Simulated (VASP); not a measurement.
# CsCaF3 (Pm-3m): formation energy of a point defect, part 6 of 7

How easily does a point defect form in CsCaF3 (Pm-3m)? The host is relaxed first, then a supercell is run with and without the defect. The start is a computed cell from the Materials Project.

VASP 6.6.1, plane waves and PAW; the level of theory is named at each step.

So far. Step 5 (Reference Cs): The run ended after 3 ionic steps, 0.001 eV below its first step, once forces and stress met EDIFFG = -0.02. Step 5 (Reference Cs): Energy at zero smearing: -0.92641 eV.

### Step 7. Relaxing the defect, charge -1

This step: PBEsol; plane waves and PAW (Cs_sv, Ca_pv, F) (VASP 6.6.1).

This cell carries charge -1, set by NELECT and balanced by a uniform background.

INCAR reads:

```
SYSTEM = Cs13Ca12F36
PREC = Normal
ENCUT = 400
EDIFF = 1E-05
NELM = 120
ISMEAR = 0
SIGMA = 0.05
LREAL = Auto
ALGO = Fast
GGA = PS
NELECT = 466
LORBIT = 11
LWAVE = True
LCHARG = .FALSE.
NCORE = 4
IBRION = 2
NSW = 50
ISIF = 2
EDIFFG = -0.03
POTIM = 0.4
MAXMIX = 40
ISYM = 0
```

POSCAR reads:

```
Cs13Ca12F36
1.0
    8.9723027924      4.4861513962      0.0000000000
   -8.9723027924      8.9723027924      0.0000000000
    0.0000000000      0.0000000000      8.9723027924
Cs Ca F
13 12 36
Direct
    0.0000000000      0.0000000000      0.0000000000
    0.3333333300      0.3333333300      0.0000000000
    0.6666666700      0.1666666700      0.0000000000
    0.0000000000      0.0000000000      0.5000000000
    0.3333333300      0.3333333300      0.5000000000
    0.6639633000      0.1680034600      0.5021950000
    0.0000000000      0.5000000000      0.0000000000
    0.3333333300      0.8333333300      0.0000000000
    0.6666666700      0.6666666700      0.0000000000
    0.0000000000      0.5000000000      0.5000000000
    0.3333333300      0.8333333300      0.5000000000
    0.6666666700      0.6666666700      0.5000000000
    0.4972194800      0.1229033300      0.3770500500
    0.0000000000      0.2500000000      0.2500000000
    0.3276629400      0.0854369700      0.2458341400
    0.6666666700      0.4166666700      0.2500000000
    0.0000000000      0.2500000000      0.7500000000
    0.3333333300      0.0833333300      0.7500000000
    0.6666666700      0.4166666700      0.7500000000
    0.0000000000      0.7500000000      0.2500000000
    0.3333333300      0.5833333300      0.2500000000
    0.6666666700      0.9166666700      0.2500000000
    0.0000000000      0.7500000000      0.7500000000
    0.3333333300      0.5833333300      0.7500000000
    0.6666666700      0.9166666700      0.7500000000
    0.1666666700      0.1666666700      0.2500000000
    0.5015631900      0.9969942500      0.2511753200
    0.8333333300      0.3333333300      0.2500000000
    0.1666666700      0.4166666700      0.2500000000
    0.4972832100      0.2506589900      0.2494676100
    0.8333333300      0.0833333300      0.2500000000
    0.0000000000      0.2500000000      0.0000000000
    0.3333333300      0.0833333300      0.0000000000
    0.6666666700      0.4166666700      0.0000000000
    0.1666666700      0.1666666700      0.7500000000
    0.5000000000      0.0000000000      0.7500000000
    0.8333333300      0.3333333300      0.7500000000
    0.1666666700      0.4166666700      0.7500000000
    0.5000000000      0.2500000000      0.7500000000
    0.8333333300      0.0833333300      0.7500000000
    0.0000000000      0.2500000000      0.5000000000
    0.3318905200      0.0861626000      0.5019432000
    0.6666666700      0.4166666700      0.5000000000
    0.1666666700      0.6666666700      0.2500000000
    0.5000000000      0.5000000000      0.2500000000
    0.8333333300      0.8333333300      0.2500000000
    0.1666666700      0.9166666700      0.2500000000
    0.5000000000      0.7500000000      0.2500000000
    0.8333333300      0.5833333300      0.2500000000
    0.0000000000      0.7500000000      0.0000000000
    0.3333333300      0.5833333300      0.0000000000
    0.6666666700      0.9166666700      0.0000000000
    0.1666666700      0.6666666700      0.7500000000
    0.5000000000      0.5000000000      0.7500000000
    0.8333333300      0.8333333300      0.7500000000
    0.1666666700      0.9166666700      0.7500000000
    0.5000000000      0.7500000000      0.7500000000
    0.8333333300      0.5833333300      0.7500000000
    0.0000000000      0.7500000000      0.5000000000
    0.3333333300      0.5833333300      0.5000000000
    0.6666666700      0.9166666700      0.5000000000
```

KPOINTS reads:

```
Automatic mesh
0
Gamma
1 1 2
0 0 0
```

PAW data sets: Cs_sv, Ca_pv and F (PBE family, release 64).

The run is started by

```
> mpirun -np 4 vasp_std
```

Log:

```text
[... set-up lines as in an earlier step ...]
 entering main loop
       N       E                     dE             d eps       ncg     rms          rms(c)
DAV:   1     0.941770270192E+04    0.94177E+04   -0.12510E+05  1172   0.192E+03
DAV:   2     0.302725837943E+04   -0.63904E+04   -0.59482E+04  1124   0.614E+02
DAV:   3     0.508454454752E+03   -0.25188E+04   -0.23508E+04  1259   0.316E+02
DAV:   4    -0.254070988310E+03   -0.76253E+03   -0.74074E+03  1627   0.166E+02
DAV:   5    -0.305929112356E+03   -0.51858E+02   -0.51490E+02  1712   0.524E+01BRMIX: very serious problems
 the old and the new charge density differ
 old charge density:   465.00000 new  465.99988
    0.293E+01
RMM:   6    -0.276289720992E+03    0.29639E+02   -0.11126E+02  1791   0.212E+01    0.112E+01
RMM:   7    -0.275546440552E+03    0.74328E+00   -0.29533E+01  1838   0.994E+00    0.834E+00
RMM:   8    -0.275111290845E+03    0.43515E+00   -0.71238E+00  1825   0.497E+00    0.349E+00
RMM:   9    -0.275273716655E+03   -0.16243E+00   -0.40069E+00  1842   0.367E+00    0.159E+00
[...]
RMM:  16    -0.275375070359E+03   -0.16783E-02   -0.21971E-02  1826   0.103E-01    0.380E-02
RMM:  17    -0.275376275624E+03   -0.12053E-02   -0.12669E-02  1625   0.603E-02    0.325E-02
RMM:  18    -0.275377302286E+03   -0.10267E-02   -0.10848E-02  1553   0.377E-02    0.264E-02
WARNING in EDDRMM: call to ZHEGV failed, returncode =   8  4    154
RMM:  19    -0.275377982645E+03   -0.68036E-03   -0.72104E-03  1516   0.316E-02    0.223E-02
RMM:  20    -0.275378570343E+03   -0.58770E-03   -0.62646E-03  1486   0.276E-02    0.135E-02
WARNING in EDDRMM: call to ZHEGV failed, returncode =   8  4    227
RMM:  21    -0.275378997860E+03   -0.42752E-03   -0.44847E-03  1446   0.235E-02    0.985E-03
WARNING in EDDRMM: call to ZHEGV failed, returncode =   8  4    129
RMM:  22    -0.275379362460E+03   -0.36460E-03   -0.37771E-03  1380   0.198E-02    0.685E-03
WARNING in EDDRMM: call to ZHEGV failed, returncode =   6  3    189
RMM:  23    -0.275379643693E+03   -0.28123E-03   -0.28937E-03  1027   0.146E-02    0.606E-03
RMM:  24    -0.275379876175E+03   -0.23248E-03   -0.23759E-03   967   0.137E-02    0.849E-03
RMM:  25    -0.275380069235E+03   -0.19306E-03   -0.19515E-03   752   0.105E-02    0.108E-02
RMM:  26    -0.275380223322E+03   -0.15409E-03   -0.15646E-03   725   0.986E-03    0.132E-02
[...]
RMM:  30    -0.275380627617E+03   -0.73526E-04   -0.77099E-04   759   0.103E-02    0.176E-02
RMM:  31    -0.275380696126E+03   -0.68509E-04   -0.68319E-04   764   0.106E-02    0.193E-02
RMM:  32    -0.275380750892E+03   -0.54766E-04   -0.55359E-04   764   0.108E-02    0.207E-02
WARNING in EDDRMM: call to ZHEGV failed, returncode =   6  3    226
RMM:  33    -0.275380802105E+03   -0.51213E-04   -0.51109E-04   736   0.103E-02    0.221E-02
RMM:  34    -0.275380841672E+03   -0.39567E-04   -0.41163E-04   789   0.116E-02    0.230E-02
RMM:  35    -0.275380877089E+03   -0.35416E-04   -0.37704E-04   671   0.990E-03    0.235E-02
RMM:  36    -0.275380906765E+03   -0.29677E-04   -0.30857E-04   786   0.102E-02    0.243E-02
[...]
RMM:  44    -0.275381031014E+03   -0.59907E-05   -0.10915E-04   846   0.103E-02    0.284E-02
RMM:  45    -0.275381038883E+03   -0.78684E-05   -0.10439E-04   787   0.103E-02    0.285E-02
RMM:  46    -0.275381046740E+03   -0.78572E-05   -0.92502E-05   736   0.101E-02
   1 F= -.27538105E+03 E0= -.27538083E+03  d E =-.275381E+03
[...]
WARNING in EDDRMM: call to ZHEGV failed, returncode =   6  3     89
[...]
|     The electronic self-consistency was not achieved in the given           |
[... from here on, the cycles between the ionic steps are left out ...]
   2 F= -.24977305E+03 E0= -.24976165E+03  d E =0.256080E+02
[...]
WARNING in EDDRMM: call to ZHEGV failed, returncode =   6  3    144
[...]
WARNING in EDDRMM: call to ZHEGV failed, returncode =   6  3    174
[...]
WARNING in EDDRMM: call to ZHEGV failed, returncode =   6  3    180
WARNING in EDDRMM: call to ZHEGV failed, returncode =   6  3    135
[...]
WARNING in EDDRMM: call to ZHEGV failed, returncode =   8  4    205
[...]
WARNING in EDDRMM: call to ZHEGV failed, returncode =   8  4    147
WARNING in EDDRMM: call to ZHEGV failed, returncode =   8  4    195
[...]
WARNING in EDDRMM: call to ZHEGV failed, returncode =   6  3    167
WARNING in EDDRMM: call to ZHEGV failed, returncode =   6  3    179
[...]
WARNING in EDDRMM: call to ZHEGV failed, returncode =   6  3    160
[...]
WARNING in EDDRMM: call to ZHEGV failed, returncode =   6  3    203
[...]
|     The electronic self-consistency was not achieved in the given           |
   3 F= -.29359546E+03 E0= -.29359265E+03  d E =-.182144E+02
[...]
WARNING in EDDRMM: call to ZHEGV failed, returncode =   6  3    129
[...]
WARNING in EDDRMM: call to ZHEGV failed, returncode =   6  3    169
WARNING in EDDRMM: call to ZHEGV failed, returncode =   6  3    160
[...]
WARNING in EDDRMM: call to ZHEGV failed, returncode =   6  3    204
[...]
WARNING in EDDRMM: call to ZHEGV failed, returncode =   6  3    189
[...]
WARNING in EDDRMM: call to ZHEGV failed, returncode =   8  4    180
[...]
WARNING in EDDRMM: call to ZHEGV failed, returncode =   8  4    191
[...]
WARNING in EDDRMM: call to ZHEGV failed, returncode =   6  3    123
WARNING in EDDRMM: call to ZHEGV failed, returncode =   8  4    106
[...]
WARNING in EDDRMM: call to ZHEGV failed, returncode =   8  4    117
[...]
WARNING in EDDRMM: call to ZHEGV failed, returncode =   8  4    133
   4 F= -.29384849E+03 E0= -.29383499E+03  d E =-.184674E+02
[...]
WARNING in EDDRMM: call to ZHEGV failed, returncode =   8  4     96
[...]
WARNING in EDDRMM: call to ZHEGV failed, returncode =   6  3    193
[...]
hard stop encountered!  aborting job ...
[...]
soft stop encountered!  aborting job ...
   5 F= -.19954561E+03 E0= -.19954449E+03  d E =-.223461E-02
 writing wavefunctions
 deleting file STOPCAR
```

It took 50 min on 4 MPI ranks of AMD EPYC 7R43, shared host; peak memory 0.96 GiB.

Relaxation path:

| step | energy less that of the first step (eV) | largest force (eV/Å) |
| --- | --- | --- |
| 1 | 0.0000 | 60.8682 |
| 2 | 25.6080 | 116.1699 |
| 3 | -18.2144 | 25.4699 |
| 4 | -18.4674 | 25.6871 |

The atoms that moved most (Å):

| atom | dx | dy | dz | length |
| --- | --- | --- | --- | --- |
| Cs6 | 0.574 | 0.604 | 0.590 | 1.021 |
| Ca15 | -0.250 | -0.240 | -0.252 | 0.428 |
| Cs13 | -0.206 | -0.255 | -0.255 | 0.415 |
| F42 | -0.110 | -0.101 | 0.090 | 0.175 |
| F27 | 0.079 | -0.091 | -0.092 | 0.152 |
| F30 | -0.091 | 0.076 | -0.089 | 0.149 |
| Ca22 | 0.013 | 0.001 | 0.001 | 0.013 |
| Ca18 | 0.000 | 0.001 | 0.011 | 0.011 |

The stop cut the electronic loop of the last step short, so that step is set aside; the step before it may be unsound too where the loop had begun to diverge.

The run met its time limit with a largest force of 25.69 eV/Å at its last finished step, so it is continued.

### Step 8. Going on with the relaxation, charge -1

The relaxation goes on from where it stopped.

This cell carries charge -1, set by NELECT and balanced by a uniform background.

INCAR, as its differences from that of step 7:

```diff
@@ -19,3 +19,3 @@
 EDIFFG = -0.03
-POTIM = 0.4
+POTIM = 0.25
 MAXMIX = 40
```

POSCAR reads:

```
Cs13Ca12F36
1.0
    8.9723027924      4.4861513962      0.0000000000
   -8.9723027924      8.9723027924      0.0000000000
    0.0000000000      0.0000000000      8.9723027924
Cs Ca F
13 12 36
Direct
    0.0000148472      0.0000446168      0.0000142036
    0.3332119634      0.3334014372      0.9998037319
    0.6672518895      0.1668210217      0.9989315626
    0.9996464145      0.0000448650      0.5000159077
    0.3329087712      0.3339296883      0.5003901011
    0.7514443469      0.1915543423      0.5679612130
    0.9999676895      0.4999414205      0.9999500688
    0.3332552882      0.8332564457      0.9998821866
    0.6666781698      0.6666752679      0.9999808350
    0.9999149580      0.4998500516      0.5000346946
    0.3329522088      0.8325320947      0.5003540297
    0.6666754006      0.6666717682      0.5000218349
    0.4630119248      0.1116382822      0.3486278395
    0.9996555795      0.2499432139      0.2503756698
    0.2912677437      0.0768908170      0.2177784071
    0.6674476921      0.4172694271      0.2501992029
    0.9992233926      0.2498407921      0.7494426059
    0.3333864278      0.0833686239      0.7512550963
    0.6668132841      0.4164433283      0.7497272200
    0.0000201184      0.7500191337      0.2500922845
    0.3332357343      0.5832907955      0.2501669366
    0.6677180886      0.9162928016      0.2501636407
    0.9999668275      0.7499535719      0.7498983281
    0.3332656495      0.5832958934      0.7498219492
    0.6668124428      0.9169949882      0.7496746586
    0.1663649159      0.1670234581      0.2500798567
    0.5006200878      0.9872729147      0.2408722245
    0.8334721112      0.3335894332      0.2496551315
    0.1667742205      0.4167270824      0.2498868127
    0.4961770576      0.2597165161      0.2395440809
    0.8334420516      0.0831613538      0.2496518877
    0.0000808369      0.2500208874      0.0000325019
    0.3334117116      0.0833197378      0.9994725917
    0.6666001802      0.4166529860      0.0001149181
    0.1668256262      0.1666195992      0.7500063619
    0.4996878223      0.9998199556      0.7504165224
    0.8335610234      0.3338357306      0.7505329493
    0.1667523501      0.4167450944      0.7501541185
    0.4997502383      0.2500469990      0.7504031253
    0.8335476611      0.0830000825      0.7504892260
    0.0006240712      0.2501233303      0.4997938754
    0.3161824520      0.0827130581      0.5119737480
    0.6667111435      0.4170048530      0.4999618942
    0.1666726021      0.6666827380      0.2498996190
    0.4999918055      0.4999588374      0.2499217383
    0.8333340203      0.8332918393      0.2499311428
    0.1665763321      0.9164527225      0.2499684879
    0.4999717349      0.7500086544      0.2499117456
    0.8332954040      0.5833304486      0.2499272031
    0.9999941529      0.7499919335      0.9999895377
    0.3333610115      0.5833466900      0.0000171451
    0.6666106895      0.9166378520      0.0000998935
    0.1666406810      0.6666797940      0.7501477718
    0.4999886412      0.5000311524      0.7500884217
    0.8333813175      0.8332661522      0.7501033211
    0.1667339883      0.9167011806      0.7499755472
    0.4999792216      0.7499571821      0.7501016809
    0.8333628482      0.5834132340      0.7500991247
    0.9999813259      0.7500248625      0.5000027777
    0.3334088539      0.5833516640      0.4999752379
    0.6666322647      0.9163415716      0.4998988884
```

KPOINTS is that of step 7.

The run is started by

```
> mpirun -np 4 vasp_std
```

Log:

```text
[... set-up lines as in an earlier step ...]
 entering main loop
       N       E                     dE             d eps       ncg     rms          rms(c)
DAV:   1     0.940562125463E+04    0.94056E+04   -0.12515E+05  1172   0.192E+03
DAV:   2     0.301074572759E+04   -0.63949E+04   -0.59472E+04  1116   0.615E+02
DAV:   3     0.529870577211E+03   -0.24809E+04   -0.23065E+04  1227   0.316E+02
DAV:   4    -0.266062930237E+03   -0.79593E+03   -0.77321E+03  1652   0.166E+02
DAV:   5    -0.324527315498E+03   -0.58464E+02   -0.58130E+02  1696   0.540E+01BRMIX: very serious problems
 the old and the new charge density differ
 old charge density:   465.00000 new  465.99990
    0.297E+01
RMM:   6    -0.294274554453E+03    0.30253E+02   -0.11122E+02  1794   0.216E+01    0.115E+01
RMM:   7    -0.294076886637E+03    0.19767E+00   -0.38864E+01  1824   0.113E+01    0.895E+00
RMM:   8    -0.293705818598E+03    0.37107E+00   -0.64489E+00  1813   0.521E+00    0.566E+00
RMM:   9    -0.293823183832E+03   -0.11737E+00   -0.59194E+00  1804   0.524E+00    0.286E+00
[...]
RMM:  19    -0.293830774759E+03   -0.22153E-02   -0.22563E-02  1545   0.456E-02    0.461E-02
RMM:  20    -0.293832715605E+03   -0.19408E-02   -0.20142E-02  1524   0.365E-02    0.490E-02
RMM:  21    -0.293834393540E+03   -0.16779E-02   -0.17533E-02  1503   0.323E-02    0.431E-02
WARNING in EDDRMM: call to ZHEGV failed, returncode =   8  4    157
RMM:  22    -0.293835947114E+03   -0.15536E-02   -0.15972E-02  1510   0.290E-02    0.474E-02
RMM:  23    -0.293837297775E+03   -0.13507E-02   -0.13921E-02  1467   0.250E-02    0.430E-02
RMM:  24    -0.293838522268E+03   -0.12245E-02   -0.13579E-02  1619   0.373E-02    0.193E-02
RMM:  25    -0.293839611884E+03   -0.10896E-02   -0.10716E-02  1593   0.350E-02    0.274E-02
[...]
RMM:  30    -0.293844223331E+03   -0.86687E-03   -0.86303E-03   960   0.194E-02    0.328E-02
RMM:  31    -0.293844900769E+03   -0.67744E-03   -0.67743E-03   953   0.183E-02    0.378E-02
RMM:  32    -0.293845633771E+03   -0.73300E-03   -0.74658E-03  1025   0.199E-02    0.446E-02
WARNING in EDDRMM: call to ZHEGV failed, returncode =   8  4    220
RMM:  33    -0.293846269013E+03   -0.63524E-03   -0.61665E-03   901   0.159E-02    0.521E-02
RMM:  34    -0.293846906346E+03   -0.63733E-03   -0.65960E-03   915   0.175E-02    0.582E-02
RMM:  35    -0.293847464150E+03   -0.55780E-03   -0.55992E-03   834   0.165E-02    0.625E-02
RMM:  36    -0.293848090636E+03   -0.62649E-03   -0.60279E-03   822   0.159E-02    0.728E-02
RMM:  37    -0.293848665439E+03   -0.57480E-03   -0.51819E-03   973   0.177E-02    0.826E-02
RMM:  38    -0.293849264841E+03   -0.59940E-03   -0.57332E-03   850   0.159E-02    0.914E-02
RMM:  39    -0.293849820363E+03   -0.55552E-03   -0.51302E-03   750   0.155E-02    0.100E-01
WARNING in EDDRMM: call to ZHEGV failed, returncode =   8  4    117
[...]
WARNING in EDDRMM: call to ZHEGV failed, returncode =   8  4    183
[...]
WARNING in EDDRMM: call to ZHEGV failed, returncode =   8  4    228
   3 F= -.30263405E+03 E0= -.30262038E+03  d E =-.877669E+01
[...]
WARNING in EDDRMM: call to ZHEGV failed, returncode =   6  3    229
[...]
WARNING in EDDRMM: call to ZHEGV failed, returncode =   6  3    138
[...]
WARNING in EDDRMM: call to ZHEGV failed, returncode =   6  3    129
[...]
WARNING in EDDRMM: call to ZHEGV failed, returncode =   8  4    218
[...]
WARNING in EDDRMM: call to ZHEGV failed, returncode =   6  3    223
[...]
WARNING in EDDRMM: call to ZHEGV failed, returncode =   6  3    128
WARNING in EDDRMM: call to ZHEGV failed, returncode =   6  3    164
[...]
WARNING in EDDRMM: call to ZHEGV failed, returncode =   8  4    149
[...]
WARNING in EDDRMM: call to ZHEGV failed, returncode =   6  3    209
[...]
WARNING in EDDRMM: call to ZHEGV failed, returncode =   8  4    162
   4 F= -.30274223E+03 E0= -.30272835E+03  d E =-.888487E+01
[...]
WARNING in EDDRMM: call to ZHEGV failed, returncode =   6  3    202
WARNING in EDDRMM: call to ZHEGV failed, returncode =   8  4    160
   5 F= -.30372726E+03 E0= -.30371381E+03  d E =-.985028E+00
[...]
WARNING in EDDRMM: call to ZHEGV failed, returncode =   6  3    168
[...]
WARNING in EDDRMM: call to ZHEGV failed, returncode =   6  3    175
[...]
WARNING in EDDRMM: call to ZHEGV failed, returncode =   8  4    151
[...]
WARNING in EDDRMM: call to ZHEGV failed, returncode =   6  3    207
[...]
WARNING in EDDRMM: call to ZHEGV failed, returncode =   8  4    193
[...]
WARNING in EDDRMM: call to ZHEGV failed, returncode =   8  4    115
[...]
WARNING in EDDRMM: call to ZHEGV failed, returncode =   6  3    209
[...]
WARNING in EDDRMM: call to ZHEGV failed, returncode =   6  3    179
   6 F= -.30427861E+03 E0= -.30426468E+03  d E =-.153638E+01
[...]
WARNING in EDDRMM: call to ZHEGV failed, returncode =   6  3    166
[...]
WARNING in EDDRMM: call to ZHEGV failed, returncode =   8  4    132
[...]
WARNING in EDDRMM: call to ZHEGV failed, returncode =   8  4    122
[...]
WARNING in EDDRMM: call to ZHEGV failed, returncode =   6  3    132
WARNING in EDDRMM: call to ZHEGV failed, returncode =   8  4    196
[...]
WARNING in EDDRMM: call to ZHEGV failed, returncode =   6  3    191
[...]
WARNING in EDDRMM: call to ZHEGV failed, returncode =   8  4    189
   7 F= -.30430177E+03 E0= -.30428767E+03  d E =-.155954E+01
[...]
WARNING in EDDRMM: call to ZHEGV failed, returncode =   8  4    233
[...]
WARNING in EDDRMM: call to ZHEGV failed, returncode =   6  3    169
[...]
WARNING in EDDRMM: call to ZHEGV failed, returncode =   8  4    125
[...]
hard stop encountered!  aborting job ...
[...]
soft stop encountered!  aborting job ...
   8 F= -.30475727E+03 E0= -.30474318E+03  d E =-.281722E-01
 writing wavefunctions
 deleting file STOPCAR
```

Elapsed: 50 min, on 4 MPI ranks; peak memory 0.96 GiB.

The run was stopped at its time limit, so it gives no result of its own.

(Part 6 of 7 ends here.)

[Lines on the potential files, build, host, timing and source positions are cut from VASP's logs without a mark.]

[Logs are printed without paths, hosts, clocks, repeated set-up lines and the standing remarks that a program may print on its own settings, such as how far it seeks lower states.]

[Hosts, paths, dates, database ids (printed as entryN), source tags and the programs' standing remarks are cut or masked in the printed files.]

[In band tables of VASP the shares of atoms and orbitals are scaled to a sum of 1 inside the atoms' spheres.]

[Runs that stopped without an error message from VASP are left out.]
